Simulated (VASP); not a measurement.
# La2Ga5Cu3 (P-4m2) in VASP: single point with PBEsol

Aim: the single point of La2Ga5Cu3 with PBEsol.

Everything below comes from runs of VASP 6.6.1. Logs are shortened: lines on timing, memory, paths and dates and some standing lists are left out, and cuts for length are marked.

## Step 1: The cell of the first run

The structure is tetragonal, space group P-4m2 (No. 115). The conventional cell has a = 4.250 Å, b = 4.250 Å, c = 10.100 Å, α = 90.00°, β = 90.00°, γ = 90.00°. Within 3.3 Å of Cu (site symmetry -4m2) lie 4 Ga at 2.43 Å and 4 Cu at 3.01 Å and 4 La at 3.26 Å. Cu (site symmetry -4m2) has 8 Ga at 2.52 to 3.01 Å and 4 La at 3.34 Å within 3.4 Å. Within 3.3 Å of Cu (site symmetry -4m2) lie 4 Ga at 2.43 Å and 4 Cu at 3.01 Å and 4 La at 3.26 Å. Within 3.3 Å of Ga (site symmetry 2mm) lie 3 Ga at 2.50 to 2.52 Å and 2 Cu at 2.52 Å and 4 La at 3.24 Å. Within 3.3 Å of Ga (site symmetry 2mm) lie 4 Cu at 2.43 Å and 1 Ga at 2.50 Å and 4 La at 3.27 Å. Ga (site symmetry -4m2) has 4 Ga at 2.52 Å and 4 Cu at 3.01 Å and 4 La at 3.34 Å within 3.4 Å. La (site symmetry 2mm) has 12 Ga at 3.24 to 3.94 Å and 6 Cu at 3.26 to 3.34 Å and 4 La at 4.25 Å within 4.3 Å.

## Step 2: Single point, PBEsol

Input file INCAR:

```
SYSTEM = La2Ga5Cu3
ALGO = Normal ; EDIFF = 1E-6
ENCUT = 520 ; GGA = PS
ISIF = 2 ; ISMEAR = 0
LASPH = .True. ; LCHARG = .False.
LREAL = .False. ; LWAVE = .False.
NBANDS = 71 ; NELM = 100
PREC = Accurate ; SIGMA = 0.05
```

Input file KPOINTS:

```
k-points
0
Gamma
  8 8 4
  0 0 0
```

Input file POSCAR:

```
La2Ga5Cu3
1.0
    4.2498691418      0.0000000000      0.0000000000
    0.0000000000      4.2498691418      0.0000000000
    0.0000000000      0.0000000000     10.1000980502
Cu Ga La
3 5 2
Direct
    0.0000000000      0.0000000000      0.5000000000
    0.0000000000      0.0000000000      0.0000000000
    0.5000000000      0.5000000000      0.5000000000
    0.0000000000      0.5000000000      0.8653354462
    0.5000000000      0.0000000000      0.3825602224
    0.5000000000      0.0000000000      0.1346645538
    0.0000000000      0.5000000000      0.6174397776
    0.5000000000      0.5000000000      0.0000000000
    0.5000000000      0.0000000000      0.7443301623
    0.0000000000      0.5000000000      0.2556698377
```

Potentials or basis: VASP PAW PBE potentials, release 64 (Cu, Ga_d, La).

On the command line:

```bash
cat potpaw_PBE.64/Cu/POTCAR potpaw_PBE.64/Ga_d/POTCAR potpaw_PBE.64/La/POTCAR > POTCAR
mpirun -np 1 vasp_std > vasp.out
```

OUTCAR:

```text
SYSTEM = La2Ga5Cu3
   EDIFF = 1E-6
   ENCUT = 520
   GGA = PS
   ISIF = 2
   ISMEAR = 0
   LASPH = .True.
   LREAL = .False.
   NELM = 100
   PREC = Accurate

 ion  position               nearest neighbor table
   1  0.000  0.000  0.500-   5 2.43   7 2.43   7 2.43   5 2.43
   2  0.000  0.000  0.000-   4 2.52   6 2.52   4 2.52   6 2.52
   3  0.500  0.500  0.500-   5 2.43   7 2.43   5 2.43   7 2.43
   4  0.000  0.500  0.865-   7 2.50   2 2.52   8 2.52   2 2.52   8 2.52   9 3.24   9 3.24   9 3.24
                             9 3.24
   5  0.500  0.000  0.383-   1 2.43   3 2.43   3 2.43   1 2.43   6 2.50  10 3.27  10 3.27  10 3.27
                            10 3.27
   6  0.500  0.000  0.135-   5 2.50   2 2.52   8 2.52   8 2.52   2 2.52  10 3.24  10 3.24  10 3.24
                            10 3.24
   7  0.000  0.500  0.617-   1 2.43   3 2.43   1 2.43   3 2.43   4 2.50   9 3.27   9 3.27   9 3.27
                             9 3.27
   8  0.500  0.500  0.000-   4 2.52   6 2.52   6 2.52   4 2.52
   9  0.500  0.000  0.744-   4 3.24   4 3.24   4 3.24   4 3.24   7 3.27   7 3.27   7 3.27   7 3.27

  10  0.000  0.500  0.256-   6 3.24   6 3.24   6 3.24   6 3.24   5 3.27   5 3.27   5 3.27   5 3.27

  LATTYP: Found a simple tetragonal cell.
 ALAT       =     4.2498691418
 C/A-ratio  =     2.3765668338

  Lattice vectors:

 A1 = (   4.2498691418,   0.0000000000,   0.0000000000)
 A2 = (   0.0000000000,   4.2498691418,   0.0000000000)
 A3 = (   0.0000000000,   0.0000000000,  10.1000980502)

Analysis of symmetry for initial positions (statically):
=====================================================================
 Subroutine PRICEL returns:
 Original cell was already a primitive cell.

 Routine SETGRP: Setting up the symmetry group for a
 simple tetragonal supercell.

 Subroutine GETGRP returns: Found  8 space group operations
 (whereof  8 operations were pure point group operations)
 out of a pool of 16 trial point group operations.

The static configuration has the point symmetry D_2d.

Analysis of symmetry for dynamics (positions and initial velocities):
=====================================================================
 Subroutine PRICEL returns:
 Original cell was already a primitive cell.

 Routine SETGRP: Setting up the symmetry group for a
 simple tetragonal supercell.

 Subroutine GETGRP returns: Found  8 space group operations
 (whereof  8 operations were pure point group operations)
 out of a pool of 16 trial point group operations.

The dynamic configuration has the point symmetry D_2d.

 Subroutine INISYM returns: Found  8 space group operations
 (whereof  8 operations are pure point group operations),
 and found     1 'primitive' translations

----------------------------------------------------------------------------------------

                                     Primitive cell

  volume of cell :     182.4218

  direct lattice vectors                    reciprocal lattice vectors
     4.249869142  0.000000000  0.000000000     0.235301363  0.000000000  0.000000000
     0.000000000  4.249869142  0.000000000     0.000000000  0.235301363  0.000000000
     0.000000000  0.000000000 10.100098050     0.000000000  0.000000000  0.099008940

  length of vectors
     4.249869142  4.249869142 10.100098050     0.235301363  0.235301363  0.099008940

  position of ions in fractional coordinates (direct lattice)
     0.000000000  0.000000000  0.500000000
     0.000000000  0.000000000  0.000000000
     0.500000000  0.500000000  0.500000000
     0.000000000  0.500000000  0.865335446
     0.500000000  0.000000000  0.382560222
     0.500000000  0.000000000  0.134664554
     0.000000000  0.500000000  0.617439778
     0.500000000  0.500000000  0.000000000
     0.500000000  0.000000000  0.744330162
     0.000000000  0.500000000  0.255669838

  ion indices of the primitive-cell ions
   primitive index   ion index
                 1           1
                 2           2
                 3           3
                 4           4
                 5           5
                 6           6
                 7           7
                 8           8
                 9           9
                10          10

----------------------------------------------------------------------------------------

 KPOINTS: k-points

Automatic generation of k-mesh.
 Grid dimensions read from file:
 generate k-points for:    8    8    4

 Generating k-lattice:

  Cartesian coordinates                     Fractional coordinates (reciprocal lattice)
     0.029412670  0.000000000  0.000000000     0.125000000  0.000000000  0.000000000
     0.000000000  0.029412670  0.000000000     0.000000000  0.125000000  0.000000000
     0.000000000  0.000000000  0.024752235     0.000000000  0.000000000  0.250000000

  Length of vectors
     0.029412670  0.029412670  0.024752235

  Shift w.r.t. Gamma in fractional coordinates (k-lattice)
     0.000000000  0.000000000  0.000000000

 Subroutine IBZKPT returns following result:
 ===========================================

 Found     45 irreducible k-points:

 Following reciprocal coordinates:
            Coordinates               Weight
  0.000000  0.000000  0.000000      1.000000
  0.125000  0.000000  0.000000      4.000000
  0.250000  0.000000  0.000000      4.000000
  0.375000  0.000000  0.000000      4.000000
  0.500000  0.000000  0.000000      2.000000
  0.125000  0.125000  0.000000      4.000000
[... 16 lines left out ...]
  0.375000  0.125000  0.250000     16.000000
  0.500000  0.125000  0.250000      8.000000
 [... further k-points ...]
   k-points           NKPTS =     45   k-points in BZ     NKDIM =     45   number of bands    NBANDS=     71
   number of dos      NEDOS =    301   number of ions     NIONS =     10
   total plane-waves  NPLWV =  81920
   dimension x,y,z NGX =    32 NGY =   32 NGZ =   80
   dimension x,y,z NGXF=    64 NGYF=   64 NGZF=  160
   ions per type =               3   5   2
   NGX,Y,Z   is equivalent  to a cutoff of  12.52, 12.52, 13.17 a.u.
   NGXF,Y,Z  is equivalent  to a cutoff of  25.04, 25.04, 26.34 a.u.
 SYSTEM =  La2Ga5Cu3
   PREC   = accura    normal or accurate (medium, high low for compatibility)
   ISTART =      0    job   : 0-new  1-cont  2-samecut
   ICHARG =      2    charge: 1-file 2-atom 10-const
   ISPIN  =      1    spin polarized calculation?
   LNONCOLLINEAR =      F non collinear calculations
   LSORBIT =      F    spin-orbit coupling
   LASPH  =      T    aspherical Exc in radial PAW
   ENCUT  =  520.0 eV  38.22 Ry    6.18 a.u.   7.90  7.90 18.78*2*pi/ulx,y,z
   NELM   =    100;   NELMIN=  2; NELMDL= -5     # of ELM steps
   EDIFF  = 0.1E-05   stopping-criterion for ELM
   LREAL  =      F    real-space projection
[... 7 lines left out ...]
   TEBEG  =    0.0;   TEEND  =   0.0 temperature during run
   PSTRESS=    0.0 pullay stress
   NELECT =     120.0000    total number of electrons
   NUPDOWN=      -1.0000    fix difference up-down
   EMIN   =  10.00;   EMAX   =-10.00  energy-range for DOS
   EFERMI =   0.00;   METHOD = LEGACY
   ISMEAR =     0;   SIGMA  =   0.05  broadening in eV -4-tet -1-fermi 0-gaus
   EFERMI_NEDOS =   21; number of points for ismear=-14 and -15
   IALGO  =     38    algorithm
   IMIX   =      4    mixing-type and parameters
     AMIX     =   0.40;   BMIX     =  1.00
     AMIX_MAG =   1.60;   BMIX_MAG =  1.00
  volume/ion in A,a.u.               =      18.24       123.10
  Fermi-wavevector in a.u.,A,eV,Ry     =   1.423780  2.690555 27.581059  2.027151
  Thomas-Fermi vector in A             =   2.544341
   LORBIT       =      0    0 simple, 1 ext, 2 COOP (PROOUT), +10 PAW based schemes
   GGA     = PS    functional components
   LHFCALC =     F    Hartree Fock is set to
   AEXX    =    0.0000 exact exchange contribution
   IVDW    =     0    specifies the selected vdW correction
   LEPSILON=     F    determine dielectric tensor
   LRPA    =     F    only Hartree local field effects (RPA)
 non-spin polarized calculation
 Gauss-broadening in eV      SIGMA  =   0.05
  energy-cutoff  :      520.00
  volume of cell :      182.42
 maximum number of plane-waves:      4946
 NGX is ok and might be reduce to    32
   NGX = 15   NGY = 15   NGZ = 37

 number of electron     120.0000021 magnetization

 Free energy of the ion-electron system (eV)
  ---------------------------------------------------
  ext. energy  EPLUGINS =         0.00000000
  ---------------------------------------------------
  free energy    TOTEN  =       -45.39539187 eV

  energy without entropy =      -45.38834727  energy(sigma->0) =      -45.39186957

 E-fermi :   7.3264     XC(G=0): -11.4720

 val. band max:        7.3104765815   @ k =   0.3750   0.0000   0.0000
 cond. band min:       7.3296359516   @ k =   0.5000   0.1250   0.2500
 fundamental gap:      0.0191593700
 Fermi energy:         7.3264303742

 k-point     1 :       0.0000    0.0000    0.0000
  band No.  band energies     occupation
      1     -24.9296      2.00000
      2     -24.9283      2.00000
      3      -8.8943      2.00000
      4      -8.8175      2.00000
      5      -8.6240      2.00000
      6      -8.6240      2.00000
[... 63 lines left out ...]
     70       9.6695      0.00000
     71       9.8637      0.00000

 k-point     2 :       0.1250    0.0000    0.0000
  band No.  band energies     occupation
      1     -24.9271      2.00000
      2     -24.9259      2.00000
      3      -8.8799      2.00000
      4      -8.8099      2.00000
      5      -8.6805      2.00000
      6      -8.6303      2.00000
[... 63 lines left out ...]
     70       9.8483      0.00000
     71       9.8592      0.00000

 k-point     3 :       0.2500    0.0000    0.0000
  band No.  band energies     occupation
      1     -24.9209      2.00000
      2     -24.9200      2.00000
      3      -8.8442      2.00000
      4      -8.8119      2.00000
      5      -8.7925      2.00000
      6      -8.7572      2.00000
[... 1543 lines left out ...]
     70       9.7892      0.00000
     71       9.8434      0.00000

 k-point    24 :       0.5000    0.1250    0.2500
  band No.  band energies     occupation
      1     -24.9098      2.00000
      2     -24.9094      2.00000
      3      -8.9779      2.00000
      4      -8.9184      2.00000
      5      -8.7766      2.00000
      6      -8.7763      2.00000
[... 63 lines left out ...]
     70       9.8010      0.00000
     71       9.8483      0.00000

 [... further k-points ...]
[... 5 lines left out ...]
  --------------------------------------------------------------------------------------
  -------------------------------------------------------------------------------------
  Total        0.2038302      0.2038302      0.1410040      0.0000000      0.0000000     -0.0000000
  in kB        1.7902034      1.7902034      1.2384125      0.0000000      0.0000000     -0.0000000
  external PRESSURE =       1.6062731 kB  Pullay stress =       0.0000000 kB

 VOLUME and BASIS-vectors are now :
 -----------------------------------------------------------------------------
  energy-cutoff  :      520.00
  volume of cell :      182.42
      direct lattice vectors                 reciprocal lattice vectors
     4.249869142  0.000000000  0.000000000     0.235301363  0.000000000  0.000000000
     0.000000000  4.249869142  0.000000000     0.000000000  0.235301363  0.000000000
     0.000000000  0.000000000 10.100098050     0.000000000  0.000000000  0.099008940

 POSITION                                       TOTAL-FORCE (eV/Angst)
 -----------------------------------------------------------------------------------
      0.00000      0.00000      5.05005        -0.000000     -0.000000      0.000000
      0.00000      0.00000      0.00000        -0.000000     -0.000000      0.000000
      2.12493      2.12493      5.05005        -0.000000      0.000000      0.000000
      0.00000      2.12493      8.73997         0.000000     -0.000000     -0.017157
      2.12493      0.00000      3.86390        -0.000000     -0.000000     -0.022887
      2.12493      0.00000      1.36013        -0.000000     -0.000000      0.017157
      0.00000      2.12493      6.23620        -0.000000     -0.000000      0.022887
      2.12493      2.12493      0.00000        -0.000000     -0.000000      0.000000
      2.12493      0.00000      7.51781         0.000000     -0.000000     -0.002275
      0.00000      2.12493      2.58229        -0.000000     -0.000000      0.002275
 -----------------------------------------------------------------------------------
    total drift:                                0.000000      0.000000     -0.000000

  FREE ENERGIE OF THE ION-ELECTRON SYSTEM (eV)
  ---------------------------------------------------
  free  energy   TOTEN  =       -45.3953918665 eV

  energy  without entropy=      -45.3883472663  energy(sigma->0) =      -45.39186957
```

Wall time 8.2 min (1 thread of Intel Xeon 6975P-C (Granite Rapids), shared host); peak memory 0.61 GiB.

Results:

```yaml
Free_energy: -45.3954 eV
Pressure: 0.2 GPa
Largest_force: 0.023 eV/Å
Band_gap_on_the_k_mesh: zero (bands 60 and 61 overlap by 1.71 eV)
```

Forces in eV/Å, atoms in the order of the input:
```
Cu   0.000  0.000  0.000
Cu   0.000  0.000  0.000
Cu   0.000  0.000  0.000
Ga   0.000  0.000 -0.017
Ga   0.000  0.000 -0.023
Ga   0.000  0.000  0.017
Ga   0.000  0.000  0.023
Ga   0.000  0.000  0.000
La   0.000  0.000 -0.002
La   0.000  0.000  0.002
```

Caveat: the PAW data sets were made with another functional, which shifts forces and pressure a little; spin-orbit coupling is left out, which moves the levels of the heavy elements.
